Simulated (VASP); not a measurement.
# Li2MnO2 (P-3m1) in VASP: a series of runs

Li2MnO2 is run at these levels: PBEsol; tasks: single point.

All numbers are computed with VASP 6.6.1; they aren't measurements. Logs are shortened: lines on timing, memory, paths and dates and some standing lists are left out, and cuts for length are marked.

### Step 1. The cell of the first run

It takes space group P-3m1 (No. 164, trigonal). Conventional cell: a = 3.103 Å, b = 3.103 Å, c = 5.114 Å, α = 90.00°, β = 90.00°, γ = 120.00°. Within 2.5 Å of Li (site symmetry 3m) lie 4 O at 1.90 to 1.96 Å and 3 Li at 2.24 Å. Mn (site symmetry -3m) has 6 O at 2.20 Å and 6 Li at 2.60 Å within 2.9 Å. O (site symmetry 3m) has 4 Li at 1.90 to 1.96 Å and 3 Mn at 2.20 Å within 2.5 Å.

### Step 2. Single point, PBEsol, collinear spin, ferromagnetic start (8.53 Å³/atom)

The input, INCAR:

```
SYSTEM = Li2MnO2
ALGO = Normal ; EDIFF = 1E-6
ENCUT = 520 ; GGA = PS
ISIF = 2 ; ISMEAR = 0
ISPIN = 2 ; LASPH = .True.
LCHARG = .False. ; LMAXMIX = 4
LORBIT = 11 ; LREAL = .False.
LWAVE = .False. ; MAGMOM = 0 0 4.55 0.16 0.16
NBANDS = 28 ; NELM = 150
PREC = Accurate ; SIGMA = 0.02
```

The input, KPOINTS:

```
k-points
0
Gamma
  12 12 6
  0 0 0
```

The input, POSCAR:

```
Li2MnO2
1.0
    3.1034175067      0.0000000000      0.0000000000
   -1.5517087533      2.6876383993      0.0000000000
    0.0000000000      0.0000000000      5.1137825180
Li Mn O
2 1 2
Direct
    0.6666666667      0.3333333333      0.3690146070
    0.3333333333      0.6666666667      0.6309853930
    0.0000000000      0.0000000000      0.0000000000
    0.3333333333      0.6666666667      0.2481753600
    0.6666666667      0.3333333333      0.7518246400
```

Potentials or basis: VASP PAW PBE potentials, release 64 (Li_sv, Mn_pv, O).

On the command line:

```console
cat potpaw_PBE.64/Li_sv/POTCAR potpaw_PBE.64/Mn_pv/POTCAR potpaw_PBE.64/O/POTCAR > POTCAR
mpirun -np 1 vasp_std > vasp.out
```

OUTCAR:

```text
SYSTEM = Li2MnO2
   EDIFF = 1E-6
   ENCUT = 520
   GGA = PS
   ISIF = 2
   ISMEAR = 0
   ISPIN = 2
   LASPH = .True.
   LORBIT = 11
   LREAL = .False.
   NELM = 150
   PREC = Accurate

 ion  position               nearest neighbor table
   1  0.667  0.333  0.369-   4 1.90   4 1.90   4 1.90   5 1.96   2 2.24   2 2.24   2 2.24   3 2.60
                             3 2.60   3 2.60
   2  0.333  0.667  0.631-   5 1.90   5 1.90   5 1.90   4 1.96   1 2.24   1 2.24   1 2.24   3 2.60
                             3 2.60   3 2.60
   3  0.000  0.000  0.000-   4 2.20   5 2.20   4 2.20   5 2.20   5 2.20   4 2.20   1 2.60   2 2.60
                             2 2.60   1 2.60   2 2.60   1 2.60
   4  0.333  0.667  0.248-   1 1.90   1 1.90   1 1.90   2 1.96   3 2.20   3 2.20   3 2.20
   5  0.667  0.333  0.752-   2 1.90   2 1.90   2 1.90   1 1.96   3 2.20   3 2.20   3 2.20

  LATTYP: Found a hexagonal cell.
 ALAT       =     3.1034175067
 C/A-ratio  =     1.6477907039

  Lattice vectors:

 A1 = (   3.1034175067,   0.0000000000,   0.0000000000)
 A2 = (  -1.5517087533,   2.6876383993,   0.0000000000)
 A3 = (   0.0000000000,   0.0000000000,   5.1137825180)

Analysis of symmetry for initial positions (statically):
=====================================================================
 Subroutine PRICEL returns:
 Original cell was already a primitive cell.

 Routine SETGRP: Setting up the symmetry group for a
 hexagonal supercell.

 Subroutine GETGRP returns: Found 12 space group operations
 (whereof 12 operations were pure point group operations)
 out of a pool of 24 trial point group operations.

The static configuration has the point symmetry D_3d.

Analysis of symmetry for dynamics (positions and initial velocities):
=====================================================================
 Subroutine PRICEL returns:
 Original cell was already a primitive cell.

 Routine SETGRP: Setting up the symmetry group for a
 hexagonal supercell.

 Subroutine GETGRP returns: Found 12 space group operations
 (whereof 12 operations were pure point group operations)
 out of a pool of 24 trial point group operations.

The dynamic configuration has the point symmetry D_3d.

Analysis of structural, dynamic, and magnetic symmetry:
=====================================================================
 Subroutine PRICEL returns:
 Original cell was already a primitive cell.

 Routine SETGRP: Setting up the symmetry group for a
 hexagonal supercell.

 Subroutine GETGRP returns: Found 12 space group operations
 (whereof 12 operations were pure point group operations)
 out of a pool of 24 trial point group operations.

The overall configuration has the point symmetry D_3d.

 Subroutine INISYM returns: Found 12 space group operations
 (whereof 12 operations are pure point group operations),
 and found     1 'primitive' translations

----------------------------------------------------------------------------------------

                                     Primitive cell

  volume of cell :      42.6534

  direct lattice vectors                    reciprocal lattice vectors
     3.103417507  0.000000000  0.000000000     0.322225417  0.186036931  0.000000000
    -1.551708753  2.687638399  0.000000000     0.000000000  0.372073862  0.000000000
     0.000000000  0.000000000  5.113782518     0.000000000  0.000000000  0.195549966

  length of vectors
     3.103417507  3.103417507  5.113782518     0.372073862  0.372073862  0.195549966

  position of ions in fractional coordinates (direct lattice)
     0.666666667  0.333333333  0.369014607
     0.333333333  0.666666667  0.630985393
     0.000000000  0.000000000  0.000000000
     0.333333333  0.666666667  0.248175360
     0.666666667  0.333333333  0.751824640

  ion indices of the primitive-cell ions
   primitive index   ion index
                 1           1
                 2           2
                 3           3
                 4           4
                 5           5

----------------------------------------------------------------------------------------

 KPOINTS: k-points

Automatic generation of k-mesh.
 Grid dimensions read from file:
 generate k-points for:   12   12    6
[... 25 lines left out ...]
  0.333333  0.000000  0.000000      6.000000
  0.416667  0.000000  0.000000      6.000000
[... 16 lines left out ...]
  0.166667  0.000000  0.166667      6.000000
  0.000000  0.166667  0.166667      6.000000
 [... further k-points ...]
   k-points           NKPTS =    100   k-points in BZ     NKDIM =    100   number of bands    NBANDS=     28
   number of dos      NEDOS =    301   number of ions     NIONS =      5
   total plane-waves  NPLWV =  23040
   dimension x,y,z NGX =    24 NGY =   24 NGZ =   40
   dimension x,y,z NGXF=    48 NGYF=   48 NGZF=   80
   ions per type =               2   1   2
   NGX,Y,Z   is equivalent  to a cutoff of  12.86, 12.86, 13.00 a.u.
   NGXF,Y,Z  is equivalent  to a cutoff of  25.71, 25.71, 26.01 a.u.
 SYSTEM =  Li2MnO2
   PREC   = accura    normal or accurate (medium, high low for compatibility)
   ISTART =      0    job   : 0-new  1-cont  2-samecut
   ICHARG =      2    charge: 1-file 2-atom 10-const
   ISPIN  =      2    spin polarized calculation?
   LNONCOLLINEAR =      F non collinear calculations
   LSORBIT =      F    spin-orbit coupling
   LASPH  =      T    aspherical Exc in radial PAW
   ENCUT  =  520.0 eV  38.22 Ry    6.18 a.u.   5.77  5.77  9.51*2*pi/ulx,y,z
   NELM   =    150;   NELMIN=  2; NELMDL= -5     # of ELM steps
   EDIFF  = 0.1E-05   stopping-criterion for ELM
   LREAL  =      F    real-space projection
   EDIFFG = 0.1E-04   stopping-criterion for IOM
   NSW    =      0    number of steps for IOM
   IBRION =     -1    ionic relax: 0-MD 1-quasi-New 2-CG
   NFREE  =      0    steps in history (QN), initial steepest desc. (CG)
   ISIF   =      2    stress and relaxation
   ISYM   =      2    0-nonsym 1-usesym 2-fastsym
   POTIM  = 0.5000    time-step for ionic-motion
   TEBEG  =    0.0;   TEEND  =   0.0 temperature during run
   PSTRESS=    0.0 pullay stress
   NELECT =      31.0000    total number of electrons
   NUPDOWN=      -1.0000    fix difference up-down
   EMIN   =  10.00;   EMAX   =-10.00  energy-range for DOS
   EFERMI =   0.00;   METHOD = LEGACY
   ISMEAR =     0;   SIGMA  =   0.02  broadening in eV -4-tet -1-fermi 0-gaus
   EFERMI_NEDOS =   21; number of points for ismear=-14 and -15
   IALGO  =     38    algorithm
   IMIX   =      4    mixing-type and parameters
     AMIX     =   0.40;   BMIX     =  1.00
     AMIX_MAG =   1.60;   BMIX_MAG =  1.00
  volume/ion in A,a.u.               =       8.53        57.57
  Fermi-wavevector in a.u.,A,eV,Ry     =   1.471898  2.781483 29.476789  2.166483
  Thomas-Fermi vector in A             =   2.586978
   LORBIT       =     11    0 simple, 1 ext, 2 COOP (PROOUT), +10 PAW based schemes
   GGA     = PS    functional components
   LHFCALC =     F    Hartree Fock is set to
   AEXX    =    0.0000 exact exchange contribution
   IVDW    =     0    specifies the selected vdW correction
   LEPSILON=     F    determine dielectric tensor
   LRPA    =     F    only Hartree local field effects (RPA)
 spin polarized calculation
 Gauss-broadening in eV      SIGMA  =   0.02
  energy-cutoff  :      520.00
  volume of cell :       42.65
 maximum number of plane-waves:      1172
 NGX is ok and might be reduce to    24
   NGX = 11   NGY = 11   NGZ = 19

 number of electron      30.9999995 magnetization       4.9999192

 Free energy of the ion-electron system (eV)
  ---------------------------------------------------
  ext. energy  EPLUGINS =         0.00000000
  ---------------------------------------------------
  free energy    TOTEN  =       -31.92130241 eV

  energy without entropy =      -31.92130241  energy(sigma->0) =      -31.92130241

 E-fermi :   6.2593     XC(G=0): -11.3861

 val. band max:        6.0335839851   @ k =   0.5000   0.0000   0.0000
 cond. band min:       6.7612671194   @ k =   0.5000   0.0000   0.0000
 fundamental gap:      0.7276831343
 Fermi energy:         6.2592513960

 spin component 1

 k-point     1 :       0.0000    0.0000    0.0000
  band No.  band energies     occupation
      1     -43.5996      1.00000
      2     -43.5616      1.00000
      3     -43.5616      1.00000
      4     -38.6104      1.00000
      5     -38.3691      1.00000
      6     -13.1862      1.00000
[... 709 lines left out ...]
     26      20.2965      0.00000
     27      21.0548      0.00000

 [... further k-points ...]

 spin component 2

 k-point     1 :       0.0000    0.0000    0.0000
  band No.  band energies     occupation
      1     -38.9202      1.00000
      2     -38.8692      1.00000
      3     -38.8691      1.00000
      4     -38.5971      1.00000
      5     -38.3453      1.00000
      6     -12.8507      1.00000
[... 709 lines left out ...]
     26      20.7558      0.00000
     27      21.8982      0.00000

 [... further k-points ...]

 [bands above 27 left out]

------------------------ aborting loop because EDIFF is reached ----------------------------------------

  FORCE on cell =-STRESS in cart. coord.  units (eV):
  Direction    XX          YY          ZZ          XY          YZ          ZX
  --------------------------------------------------------------------------------------
  -------------------------------------------------------------------------------------
  Total        2.2955850      2.2955850      2.2659422      0.0000000      0.0000000     -0.0000000
  in kB       86.2284659     86.2284659     85.1150009      0.0000000      0.0000000     -0.0000000
  external PRESSURE =      85.8573109 kB  Pullay stress =       0.0000000 kB

 VOLUME and BASIS-vectors are now :
 -----------------------------------------------------------------------------
  energy-cutoff  :      520.00
  volume of cell :       42.65
      direct lattice vectors                 reciprocal lattice vectors
     3.103417507  0.000000000  0.000000000     0.322225417  0.186036931  0.000000000
    -1.551708753  2.687638399  0.000000000     0.000000000  0.372073862  0.000000000
     0.000000000  0.000000000  5.113782518     0.000000000  0.000000000  0.195549966

 POSITION                                       TOTAL-FORCE (eV/Angst)
 -----------------------------------------------------------------------------------
      1.55171      0.89588      1.88706         0.000000      0.000000      0.011814
     -0.00000      1.79176      3.22672         0.000000     -0.000000     -0.011814
      0.00000      0.00000      0.00000         0.000000      0.000000     -0.000000
     -0.00000      1.79176      1.26911        -0.000000      0.000000     -0.021448
      1.55171      0.89588      3.84467         0.000000      0.000000      0.021448
 -----------------------------------------------------------------------------------
    total drift:                                0.000000     -0.000000      0.000000

  FREE ENERGIE OF THE ION-ELECTRON SYSTEM (eV)
  ---------------------------------------------------
  free  energy   TOTEN  =       -31.9213024145 eV

  energy  without entropy=      -31.9213024145  energy(sigma->0) =      -31.92130241

 total charge

# of ion       s       p       d       tot
------------------------------------------
    1        2.044   0.115   0.000   2.159
    2        2.044   0.115   0.000   2.159
    3        0.222   6.210   5.012  11.444
    4        1.543   3.481   0.000   5.024
    5        1.543   3.481   0.000   5.024
--------------------------------------------------
tot          7.397  13.401   5.012  25.810

 magnetization (x)

# of ion       s       p       d       tot
------------------------------------------
    1        0.002   0.005   0.000   0.007
    2        0.002   0.005   0.000   0.007
    3        0.023   0.022   4.356   4.401
    4        0.015   0.132   0.000   0.146
    5        0.015   0.132   0.000   0.146
--------------------------------------------------
tot          0.056   0.295   4.356   4.708
```

Wall time 5 min (1 thread of AMD EPYC 7R32 (Zen 2), shared host); peak memory 0.27 GiB.

Results:

```yaml
Free_energy: -31.9213 eV
Largest_force: 0.021 eV/Å
Band_gap_on_the_k_mesh: 0.73 eV
Net_moment: 5.00 μB per cell
Site_moments: Li +0.01; Mn +4.40; O +0.15 μB
Valence_electrons_inside_the_program's_atomic_spheres: Li 2.16; Mn 11.44; O 5.02
```

Forces in eV/Å, atoms in the order of the input:
```
Li   0.000  0.000  0.012
Li   0.000  0.000 -0.012
Mn   0.000  0.000  0.000
O    0.000  0.000 -0.021
O    0.000  0.000  0.021
```

Levels at points of the mesh, in eV from the valence-band top:
Spin up:
| k point | band 15 | band 16 | band 17 | band 18 | band 19 | band 20 | band 21 | band 22 |
| --- | --- | --- | --- | --- | --- | --- | --- | --- |
| (0.00, 0.00, 0.00) | -2.25 | -2.03 | -0.30 | -0.30 | 1.73 | 5.63 | 7.61 | 11.23 |
| (0.50, 0.00, 0.00) | -1.60 | -1.35 | -0.14 | 0.00 | 5.43 | 5.80 | 7.46 | 9.56 |
| (0.00, 0.00, 0.50) | -2.27 | -1.82 | -0.10 | -0.10 | 3.23 | 4.29 | 7.13 | 11.08 |
| (0.50, 0.00, 0.50) | -1.60 | -1.35 | -0.27 | -0.10 | 3.31 | 6.62 | 7.80 | 10.06 |
Spin down:
```tsv
k point	band 10	band 11	band 12	band 13	band 14	band 15	band 16	band 17
(0.00, 0.00, 0.00)	-3.94	-2.80	-2.80	-2.79	1.76	1.83	1.83	2.56
(0.50, 0.00, 0.00)	-4.42	-4.20	-4.12	-3.97	0.73	2.79	2.81	3.43
(0.00, 0.00, 0.50)	-3.76	-3.76	-3.05	-3.05	1.79	1.79	1.90	3.28
(0.50, 0.00, 0.50)	-4.43	-4.41	-3.63	-3.63	0.77	2.79	2.80	3.41
```

Caveat: the cutoff is under 1.25 times the usual one of these potentials, so pressure, stress and relaxed cells hold a basis-set (Pulay) error; the PAW data sets were made with another functional, which shifts forces and pressure a little; a cell with one magnetic atom can't hold antiferromagnetic order, which such compounds often take. A k mesh can miss the band edges.

### Step 3. Single point, PBEsol, collinear spin, ferromagnetic start (8.80 Å³/atom)

This run uses another cell than the first one, of 8.80 Å³/atom.

The input, INCAR:

```
SYSTEM = Li2MnO2
  PREC = Accurate
  ENCUT = 520
  EDIFF = 1E-6
  ISMEAR = 0
  SIGMA = 0.02
  LREAL = .False.
  LASPH = .True.
  NELM = 150
  ALGO = Normal
  ISIF = 2
  LWAVE = .False.
  LCHARG = .True.
  ISPIN = 2
  MAGMOM = 0 0 4.55 0.16 0.16
  LORBIT = 11
  LMAXMIX = 4
  GGA = PS
  LELF = .True.
  LVHAR = .True.
  NBANDS = 28
```

The input, KPOINTS:

```
Automatic mesh
0
Gamma
  12 12 6
  0 0 0
```

The input, POSCAR:

```
Li2MnO2
1.0
    3.1344942781      0.0000000000      0.0000000000
   -1.5672471390      2.7145516729      0.0000000000
    0.0000000000      0.0000000000      5.1728702284
Li Mn O
2 1 2
Direct
    0.6666666667      0.3333333333      0.3678027158
    0.3333333333      0.6666666667      0.6321972842
    0.0000000000      0.0000000000      0.0000000000
    0.3333333333      0.6666666667      0.2467870813
    0.6666666667      0.3333333333      0.7532129187
```

Potentials or basis: VASP PAW PBE potentials, release 64 (Li_sv, Mn_pv, O).

On the command line:

```console
cat potpaw_PBE.64/Li_sv/POTCAR potpaw_PBE.64/Mn_pv/POTCAR potpaw_PBE.64/O/POTCAR > POTCAR
mpirun -np 1 vasp_std > vasp.out
```

Wall time 5.2 min (1 thread of AMD EPYC 7R32 (Zen 2), shared host); peak memory 0.27 GiB.

Results (log left out):

```yaml
Free_energy: -31.9777 eV
Largest_force: 0.017 eV/Å
Band_gap_on_the_k_mesh: 0.85 eV
Net_moment: 5.00 μB per cell
Site_moments: Li +0.01; Mn +4.41; O +0.14 μB
Valence_electrons_inside_the_program's_atomic_spheres: Li 2.15; Mn 11.41; O 5.01
```

Forces on the atoms (eV/Å):
```
Li   0.000  0.000  0.017
Li   0.000  0.000 -0.017
Mn   0.000  0.000  0.000
O    0.000  0.000 -0.017
O    0.000  0.000  0.017
```

Levels at points of the mesh, in eV from the valence-band top:
Spin up:
```csv
k point,band 16,band 17,band 18,band 19,band 20,band 21
"(0.00, 0.00, 0.00)",-1.97,-0.27,-0.27,1.63,5.55,7.43
"(0.50, 0.00, 0.00)",-1.33,-0.15,0.00,5.39,5.74,7.30
"(0.00, 0.00, 0.50)",-1.78,-0.08,-0.08,3.14,4.20,7.02
"(0.50, 0.00, 0.50)",-1.33,-0.25,-0.12,3.34,6.46,7.72
```
Spin down:
```
           k point  band 11  band 12  band 13  band 14  band 15  band 16
(0.00, 0.00, 0.00)    -2.66    -2.66    -2.64     1.84     1.90     1.90
(0.50, 0.00, 0.00)    -4.03    -3.93    -3.78     0.85     2.82     2.83
(0.00, 0.00, 0.50)    -3.59    -2.89    -2.89     1.87     1.87     1.97
(0.50, 0.00, 0.50)    -4.19    -3.47    -3.46     0.90     2.82     2.83
```

Caveat: the cutoff is under 1.25 times the usual one of these potentials, so pressure, stress and relaxed cells hold a basis-set (Pulay) error; the PAW data sets were made with another functional, which shifts forces and pressure a little; a cell with one magnetic atom can't hold antiferromagnetic order, which such compounds often take. A k mesh can miss the band edges.
